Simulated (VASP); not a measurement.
# Sr3SnO: how cutoff and mesh change the relaxed cell

Aim: test the relaxed volume of Sr3SnO against cutoff and mesh. The starting structure is a measured crystal structure from the Crystallography Open Database. The first relaxation on each setting starts from this cell expanded by 3 % in volume.

Main program and level: VASP 6.6.1; Kohn-Sham DFT with plane waves and PAW; PBEsol.

### Step 1. Starting point

Symmetry: Pm-3m, No. 221, cubic system. Conventional cell: a = 5.120 Å, b = 5.120 Å, c = 5.120 Å, α = 90.00°, β = 90.00°, γ = 90.00°. Nearest to Sn lie 12 Sr at 3.62 Å. Nearest to Sr lie 2 O at 2.56 Å. Nearest to O lie 6 Sr at 2.56 Å. Farther neighbours and most contacts between anions are not listed.

### Step 2. Reference relaxation

This run starts from the cell of an earlier relaxation, which isn't shown; the restart sets up the plane waves anew.

INCAR

```
SYSTEM = Sr3SnO
PREC = Accurate
ENCUT = 520
EDIFF = 1E-06
NELM = 100
ISMEAR = 1
SIGMA = 0.15
LREAL = .FALSE.
ALGO = Normal
GGA = PS
NBANDS = 31
LORBIT = 11
LWAVE = .FALSE.
LCHARG = .FALSE.
KPAR = 8
IBRION = 2
NSW = 50
ISIF = 3
EDIFFG = -0.006
```

POSCAR

```
Sr3SnO
1.0
    5.0990954467      0.0000000000      0.0000000000
    0.0000000000      5.0990954467      0.0000000000
    0.0000000000      0.0000000000      5.0990954467
Sn Sr O
1 3 1
Direct
    0.0000000000      0.0000000000      0.0000000000
    0.5000000000      0.5000000000      0.0000000000
    0.5000000000      0.0000000000      0.5000000000
    0.0000000000      0.5000000000      0.5000000000
    0.5000000000      0.5000000000      0.5000000000
```

KPOINTS

```
Automatic mesh
0
Gamma
6 6 6
0 0 0
```

The projector-augmented-wave data sets are Sn_d, Sr_sv and O (PBE family, release 64).

Command:

```sh
> mpirun -np 8 vasp_std
```

Log:

```text
[banner, memory and clock lines left out]
running    8 mpi-ranks, on    1 nodes
 distrk:  each k-point on    1 cores,    8 groups
 distr:  one band on    1 cores,    1 groups

 POSCAR found type information on POSCAR SnSrO
 POSCAR found :  3 types and       5 ions
|                                                                             |
|           W    W    AA    RRRRR   N    N  II  N    N   GGGG   !!!           |
|           W    W   A  A   R    R  NN   N  II  NN   N  G    G  !!!           |
|           W    W  A    A  R    R  N N  N  II  N N  N  G       !!!           |
|           W WW W  AAAAAA  RRRRR   N  N N  II  N  N N  G  GGG   !            |
|           WW  WW  A    A  R   R   N   NN  II  N   NN  G    G                |
|           W    W  A    A  R    R  N    N  II  N    N   GGGG   !!!           |
|                                                                             |
|     For optimal performance we recommend to set                             |
|       NCORE = 2 up to number-of-cores-per-socket                            |
|     NCORE specifies how many cores store one orbital (NPAR=cpu/NCORE).      |
|     This setting can greatly improve the performance of VASP for DFT.       |
|     The default, NCORE=1 might be grossly inefficient on modern             |
|     multi-core architectures or massively parallel machines. Do your        |
|     Unfortunately you need to use the default for GW and RPA                |
|     calculations (for HF NCORE is supported but not extensively tested      |
|     yet).                                                                   |
|                                                                             |

|                                                                             |
|               ----> ADVICE to this user running VASP <----                  |
|                                                                             |
|     You enforced a specific xc type in the INCAR file but a different       |
|     [... a line on the potential file left out ...]
|     I HOPE YOU KNOW WHAT YOU ARE DOING!                                     |
|                                                                             |

 LDA part: xc-table for (Slater+PW92), standard interpolation
 POSCAR, INCAR and KPOINTS ok, starting setup
 FFT: planning ... GRIDC
 FFT: planning ... GRID_SOFT
 FFT: planning ... GRID
 WAVECAR not read
 entering main loop
       N       E                     dE             d eps       ncg     rms          rms(c)
DAV:   1     0.495839621312E+03    0.49584E+03   -0.23906E+04  1261   0.175E+03
DAV:   2     0.407336401445E+02   -0.45511E+03   -0.43677E+03  1305   0.475E+02
DAV:   3    -0.214601057128E+02   -0.62194E+02   -0.61396E+02  1772   0.153E+02
DAV:   4    -0.252118966818E+02   -0.37518E+01   -0.37291E+01  1715   0.327E+01
DAV:   5    -0.254649537493E+02   -0.25306E+00   -0.25285E+00  2024   0.766E+00    0.293E+01
DAV:   6    -0.229593542406E+02    0.25056E+01   -0.14823E+01  1464   0.134E+01    0.255E+01
DAV:   7    -0.228667826730E+02    0.92572E-01   -0.15089E+00  1717   0.548E+00    0.132E+01
DAV:   8    -0.228249202916E+02    0.41862E-01   -0.22194E-01  1809   0.298E+00    0.892E-01
DAV:   9    -0.228246543437E+02    0.26595E-03   -0.37912E-02  1849   0.728E-01    0.329E-01
DAV:  10    -0.228253389460E+02   -0.68460E-03   -0.63720E-03  1498   0.405E-01    0.202E-01
DAV:  11    -0.228252452777E+02    0.93668E-04   -0.83447E-04  1642   0.120E-01    0.409E-02
DAV:  12    -0.228252587661E+02   -0.13488E-04   -0.12276E-04  1886   0.543E-02    0.225E-02
DAV:  13    -0.228252578086E+02    0.95743E-06   -0.78561E-06  1452   0.117E-02
   1 F= -.22825258E+02 E0= -.22825333E+02  d E =-.228253E+02
 curvature:   0.00 expect dE= 0.000E+00 dE for cont linesearch  0.000E+00
 trial: gam= 0.00000 g(F)=  0.000E+00 g(S)=  0.185E-06 ort = 0.000E+00 (trialstep = 0.100E+01)
 search vector abs. value=  0.185E-06
 reached required accuracy - stopping structural energy minimisation
```

Wall time 19 s (8 MPI ranks of Intel Xeon Platinum 8259CL at 2.50GHz (Skylake/Cascade Lake), shared host); peak memory 2.4 GiB; 2 min of CPU time.

Lines that name or quote the potential files are left out of all logs, and their timing lines are given in words.

From OUTCAR (step 2):

```text
ion  position               nearest neighbor table
   1  0.000  0.000  0.000-   2 3.61   3 3.61   4 3.61   3 3.61   4 3.61   2 3.61   4 3.61   4 3.61
                             2 3.61   3 3.61   3 3.61   2 3.61
   2  0.500  0.500  0.000-   5 2.55   5 2.55   4 3.61   1 3.61   3 3.61   4 3.61   3 3.61   1 3.61
                             3 3.61   3 3.61   1 3.61   4 3.61   4 3.61   1 3.61
   3  0.500  0.000  0.500-   5 2.55   5 2.55   4 3.61   1 3.61   1 3.61   2 3.61   2 3.61   4 3.61
                             2 3.61   2 3.61   1 3.61   4 3.61   1 3.61   4 3.61
   4  0.000  0.500  0.500-   5 2.55   5 2.55   3 3.61   1 3.61   1 3.61   2 3.61   1 3.61   3 3.61
                             1 3.61   2 3.61   3 3.61   2 3.61   2 3.61   3 3.61
   5  0.500  0.500  0.500-   2 2.55   3 2.55   4 2.55   2 2.55   3 2.55   4 2.55

  LATTYP: Found a simple cubic cell.
 ALAT       =     5.0990954467

 Subroutine GETGRP returns: Found 48 space group operations
 (whereof 48 operations were pure point group operations)

The static configuration has the point symmetry O_h .

 Found     20 irreducible k-points:

   k-points           NKPTS =     20   k-points in BZ     NKDIM =     20   number of bands    NBANDS=     31

   dimension x,y,z NGX =    40 NGY =   40 NGZ =   40
   dimension x,y,z NGXF=    80 NGYF=   80 NGZF=   80

   ENCUT  =  520.0 eV  38.22 Ry    6.18 a.u.   9.48  9.48  9.48*2*pi/ulx,y,z

   NELECT =      50.0000    total number of electrons

 k-points in reciprocal lattice and weights: Automatic mesh
   0.00000000  0.00000000  0.00000000       0.005
   0.16666667  0.00000000  0.00000000       0.028
   0.33333333  0.00000000  0.00000000       0.028
   0.50000000  0.00000000  0.00000000       0.014
   0.16666667  0.16666667  0.00000000       0.056
   0.33333333  0.16666667  0.00000000       0.111
   0.50000000  0.16666667  0.00000000       0.056
   0.33333333  0.33333333  0.00000000       0.056
   0.50000000  0.33333333  0.00000000       0.056
[...]
0.50000000  0.50000000  0.33333333       0.028
   0.50000000  0.50000000  0.50000000       0.005

 average (electrostatic) potential at core
       1-101.4382       2 -37.0363       3 -37.0363       4 -37.0363       5 -71.2540

 E-fermi :   4.3433

 k-point     1 :       0.0000    0.0000    0.0000
  band No.  band energies     occupation
    ...
     20       0.8566      2.00000
     21       0.8566      2.00000
     22       0.8566      2.00000
     23       4.1753      2.06706
     24       4.1753      2.06706
     25       4.4951     -0.05267
     26       4.4951     -0.05267
     27       4.4951     -0.05267
     28       4.9028     -0.00000
     29       4.9028     -0.00000
    ...

 k-point     2 :       0.1667    0.0000    0.0000
  band No.  band energies     occupation
    ...
     21       0.8212      2.00000
     22       0.8212      2.00000
     23       3.0465      2.00000
     24       4.0435      2.01605
     25       4.0435      2.01605
     26       4.4112      0.31440
     27       4.9858     -0.00000
     28       5.0002     -0.00000
     29       5.5697     -0.00000
     30       5.5697     -0.00000
    ...

 k-point     3 :       0.3333    0.0000    0.0000
  band No.  band energies     occupation
    ...
     21       0.7544      2.00000
     22       0.7544      2.00000
     23       1.9034      2.00000
     24       3.6575      2.00000
     25       3.6575      2.00000
     26       5.0272     -0.00000
     27       5.2446     -0.00000
     28       5.7096     -0.00000
     29       6.6039     -0.00000
     30       6.6039     -0.00000
    ...

  Total       -0.0025293     -0.0025293     -0.0025293      0.0000000      0.0000000     -0.0000000
  in kB       -0.0305661     -0.0305661     -0.0305661      0.0000000      0.0000000     -0.0000000
  external PRESSURE =      -0.0305661 kB  Pullay stress =       0.0000000 kB

  energy-cutoff  :      520.00
  volume of cell :      132.58
      direct lattice vectors                 reciprocal lattice vectors
     5.099095447  0.000000000  0.000000000     0.196113215  0.000000000  0.000000000
     0.000000000  5.099095447  0.000000000     0.000000000  0.196113215  0.000000000
     0.000000000  0.000000000  5.099095447     0.000000000  0.000000000  0.196113215

 POSITION                                       TOTAL-FORCE (eV/Angst)
 -----------------------------------------------------------------------------------
      0.00000      0.00000      0.00000         0.000000      0.000000      0.000000
      2.54955      2.54955      0.00000         0.000000      0.000000      0.000000
      2.54955      0.00000      2.54955         0.000000      0.000000      0.000000
      0.00000      2.54955      2.54955         0.000000      0.000000      0.000000
      2.54955      2.54955      2.54955         0.000000      0.000000      0.000000
 -----------------------------------------------------------------------------------
    total drift:                                0.000000      0.000000     -0.000000

  FREE ENERGIE OF THE ION-ELECTRON SYSTEM (eV)
  ---------------------------------------------------
  free  energy   TOTEN  =       -22.8252578086 eV

  energy  without entropy=      -22.8254830446  energy(sigma->0) =      -22.82533289

 reached required accuracy - stopping structural energy minimisation

 total charge
# of ion       s       p       d       tot
------------------------------------------
    1        1.122   1.289   9.915  12.326
    2        2.026   5.747   0.245   8.018
    3        2.026   5.747   0.245   8.018
    4        2.026   5.747   0.245   8.018
    5        1.550   3.405   0.000   4.955
--------------------------------------------------
tot          8.752  21.934  10.651  41.336

[... 3 further parts left out ...]
```

CONTCAR:

```
Sr3SnO
   1.00000000000000
     5.0990954466999998    0.0000000000000000    0.0000000000000000
     0.0000000000000000    5.0990954466999998    0.0000000000000000
     0.0000000000000000    0.0000000000000000    5.0990954466999998
  Sn              Sr              O
     1     3     1
Direct
     0.0000000000000000    0.0000000000000000    0.0000000000000000
     0.5000000000000000    0.5000000000000000    0.0000000000000000
     0.5000000000000000    0.0000000000000000    0.5000000000000000
     0.0000000000000000    0.5000000000000000    0.5000000000000000
     0.5000000000000000    0.5000000000000000    0.5000000000000000
```

The run shows no gap at this level; if that holds and bands cross the Fermi level widely, this k-mesh is coarse for it. The PAW data sets were made with PBE, which is usual practice but a small mismatch for other functionals. The run keeps the 48 symmetry operations of its start, so it cannot find a distortion of lower symmetry.

The reference relaxation ends at 26.516 Å³ an atom.

### Step 3. Relaxation with a cutoff of 400 eV

Against step 2 the input has ENCUT = 400. This run starts from the cell of an earlier relaxation, which isn't shown; the restart sets up the plane waves anew.

Edit INCAR of step 2 so:

```diff
@@ -2,3 +2,3 @@
 PREC = Accurate
-ENCUT = 520
+ENCUT = 400
 EDIFF = 1E-06
```

Edit POSCAR of step 2 so:

```diff
@@ -2,5 +2,5 @@
 1.0
-    5.0990954467      0.0000000000      0.0000000000
-    0.0000000000      5.0990954467      0.0000000000
-    0.0000000000      0.0000000000      5.0990954467
+    5.0801116130      0.0000000000      0.0000000000
+    0.0000000000      5.0801116130      0.0000000000
+    0.0000000000      0.0000000000      5.0801116130
 Sn Sr O
```

KPOINTS is that of step 2.

Command:

```sh
> mpirun -np 8 vasp_std
```

Log:

```text
[banner, memory and clock lines left out]
running    8 mpi-ranks, on    1 nodes
[...]
[... a notice as in an earlier step ...]

 [... a notice as in an earlier step ...]

 LDA part: xc-table for (Slater+PW92), standard interpolation
 POSCAR, INCAR and KPOINTS ok, starting setup
[...]
entering main loop
       N       E                     dE             d eps       ncg     rms          rms(c)
DAV:   1     0.431726306259E+03    0.43173E+03   -0.20834E+04  1247   0.145E+03
DAV:   2     0.290488236392E+02   -0.40268E+03   -0.38657E+03  1335   0.415E+02
DAV:   3    -0.225153457434E+02   -0.51564E+02   -0.50823E+02  1847   0.137E+02
DAV:   4    -0.253137036700E+02   -0.27984E+01   -0.27837E+01  1699   0.285E+01
[...]
DAV:  11    -0.228341255948E+02    0.13384E-03   -0.85091E-04  1600   0.117E-01    0.436E-02
DAV:  12    -0.228341380107E+02   -0.12416E-04   -0.13766E-04  1862   0.527E-02    0.255E-02
DAV:  13    -0.228341371510E+02    0.85970E-06   -0.88003E-06  1449   0.122E-02
[...]
DAV:   8    -0.228345059828E+02   -0.37708E-05   -0.15459E-06  1039   0.103E-02    0.570E-03
DAV:   9    -0.228345053848E+02    0.59798E-06   -0.38058E-07   830   0.484E-03
   2 F= -.22834505E+02 E0= -.22834612E+02  d E =-.368234E-03
 trial-energy change:   -0.000368  1 .order   -0.000377   -0.001155    0.000402
 step:   0.7356(harm=  0.7420)  dis= 0.00000  next Energy=   -22.834559 (dE=-0.421E-03)
[...]
N       E                     dE             d eps       ncg     rms          rms(c)
DAV:   1    -0.228354128772E+02   -0.90689E-03   -0.20872E-02  1429   0.118E+00    0.202E-01
DAV:   2    -0.228347608815E+02    0.65200E-03   -0.24004E-03  1603   0.349E-01    0.815E-02
DAV:   3    -0.228345773393E+02    0.18354E-03   -0.40309E-04  1820   0.154E-01    0.725E-02
DAV:   4    -0.228345600549E+02    0.17284E-04   -0.94479E-05  1863   0.497E-02    0.636E-02
DAV:   5    -0.228345621399E+02   -0.20851E-05   -0.15483E-05  1687   0.167E-02    0.211E-02
DAV:   6    -0.228345595904E+02    0.25495E-05   -0.16413E-05  1986   0.199E-02    0.675E-03
DAV:   7    -0.228345593680E+02    0.22245E-06   -0.73209E-07   878   0.445E-03
   3 F= -.22834559E+02 E0= -.22834664E+02  d E =-.422217E-03
[...]
reached required accuracy - stopping structural energy minimisation
```

Run time: 32 s. Hardware: 8 MPI ranks; peak memory 2.1 GiB.

OUTCAR, selected parts (step 3):

```text
  Total        0.0000268      0.0000268      0.0000268     -0.0000000     -0.0000000      0.0000000
  in kB        0.0003287      0.0003287      0.0003287     -0.0000000     -0.0000000      0.0000000
  external PRESSURE =       0.0003287 kB  Pullay stress =       0.0000000 kB

 POSITION                                       TOTAL-FORCE (eV/Angst)
 -----------------------------------------------------------------------------------
      0.00000      0.00000      0.00000         0.000000     -0.000000      0.000000
      2.53645      2.53645      0.00000         0.000000     -0.000000      0.000000
      2.53645      0.00000      2.53645         0.000000      0.000000      0.000000
     -0.00000      2.53645      2.53645        -0.000000      0.000000      0.000000
      2.53645      2.53645      2.53645         0.000000      0.000000      0.000000
 -----------------------------------------------------------------------------------
    total drift:                                0.000000      0.000000      0.000000

  FREE ENERGIE OF THE ION-ELECTRON SYSTEM (eV)
  ---------------------------------------------------
  free  energy   TOTEN  =       -22.8345593680 eV

  energy  without entropy=      -22.8348722972  energy(sigma->0) =      -22.83466368

[... 2 parts as in an earlier step ...]

[... 2 further parts left out ...]
[key lines of the parts left out:]
E-fermi :   4.4271
```

With a cutoff of 400 eV the cell ends at 26.110 Å³ an atom, -1.53 % from the reference.

### Step 4. Relaxation with a 3×3×3 mesh

Against step 2 the input has a 3×3×3 mesh (also changed: KPAR and NCORE). This run starts from the cell of an earlier relaxation, which isn't shown; the restart sets up the plane waves anew.

Edit INCAR of step 3 so:

```diff
@@ -2,3 +2,3 @@
 PREC = Accurate
-ENCUT = 400
+ENCUT = 520
 EDIFF = 1E-06
@@ -14,3 +14,4 @@
 LCHARG = .FALSE.
-KPAR = 8
+KPAR = 2
+NCORE = 4
 IBRION = 2
```

Edit POSCAR of step 3 so:

```diff
@@ -2,5 +2,5 @@
 1.0
-    5.0801116130      0.0000000000      0.0000000000
-    0.0000000000      5.0801116130      0.0000000000
-    0.0000000000      0.0000000000      5.0801116130
+    5.0942708799      0.0000000000      0.0000000000
+    0.0000000000      5.0942708799      0.0000000000
+    0.0000000000      0.0000000000      5.0942708799
 Sn Sr O
```

KPOINTS

```
Automatic mesh
0
Gamma
3 3 3
0 0 0
```

Command:

```sh
> mpirun -np 8 vasp_std
```

Log:

```text
[banner, memory and clock lines left out]
running    8 mpi-ranks, on    1 nodes
[...]
[... a notice as in an earlier step ...]

 LDA part: xc-table for (Slater+PW92), standard interpolation
 POSCAR, INCAR and KPOINTS ok, starting setup
[...]
entering main loop
       N       E                     dE             d eps       ncg     rms          rms(c)
DAV:   1     0.491601659367E+03    0.49160E+03   -0.23787E+04   255   0.173E+03
DAV:   2     0.430179531785E+02   -0.44858E+03   -0.43041E+03   262   0.468E+02
DAV:   3    -0.213083745620E+02   -0.64326E+02   -0.63331E+02   362   0.151E+02
DAV:   4    -0.250903774135E+02   -0.37820E+01   -0.37600E+01   329   0.328E+01
[...]
DAV:  12    -0.227258741118E+02   -0.63420E-05   -0.18698E-04   384   0.528E-02    0.205E-02
DAV:  13    -0.227258734465E+02    0.66527E-06   -0.13587E-05   274   0.169E-02    0.739E-03
DAV:  14    -0.227258733531E+02    0.93469E-07   -0.12463E-06   227   0.515E-03
   1 F= -.22725873E+02 E0= -.22724711E+02  d E =-.227259E+02
[...]
reached required accuracy - stopping structural energy minimisation
```

It took 7 s on 8 MPI ranks; peak memory 1.2 GiB; 41 s of CPU time.

Parts of OUTCAR (step 4):

```text
  Total       -0.0058988     -0.0058988     -0.0058988      0.0000000     -0.0000000      0.0000000
  in kB       -0.0714867     -0.0714867     -0.0714867      0.0000000     -0.0000000      0.0000000
  external PRESSURE =      -0.0714867 kB  Pullay stress =       0.0000000 kB

 POSITION                                       TOTAL-FORCE (eV/Angst)
 -----------------------------------------------------------------------------------
      0.00000      0.00000      0.00000         0.000000      0.000000      0.000000
      2.54714      2.54714      0.00000         0.000000      0.000000      0.000000
      2.54714      0.00000      2.54714         0.000000      0.000000      0.000000
      0.00000      2.54714      2.54714         0.000000      0.000000      0.000000
      2.54714      2.54714      2.54714         0.000000      0.000000      0.000000
 -----------------------------------------------------------------------------------
    total drift:                                0.000000      0.000000     -0.000000

  FREE ENERGIE OF THE ION-ELECTRON SYSTEM (eV)
  ---------------------------------------------------
  free  energy   TOTEN  =       -22.7258733531 eV

  energy  without entropy=      -22.7223854775  energy(sigma->0) =      -22.72471073

[... 1 part as in an earlier step ...]

[... 3 further parts left out ...]
[key lines of the parts left out:]
E-fermi :   4.4684
```

With a 3×3×3 mesh the cell ends at 26.441 Å³ an atom, -0.28 % from the reference.

(Continued in part 2 of 2.)

[Lines on the potential files, build, host, timing and source positions are cut from VASP's logs without a mark.]

[Logs are printed without paths, hosts, clocks, repeated set-up lines and the standing remarks that a program may print on its own settings, such as how far it seeks lower states.]

[Hosts, paths, dates, database ids (printed as entryN), source tags and the programs' standing remarks are cut or masked in the printed files.]
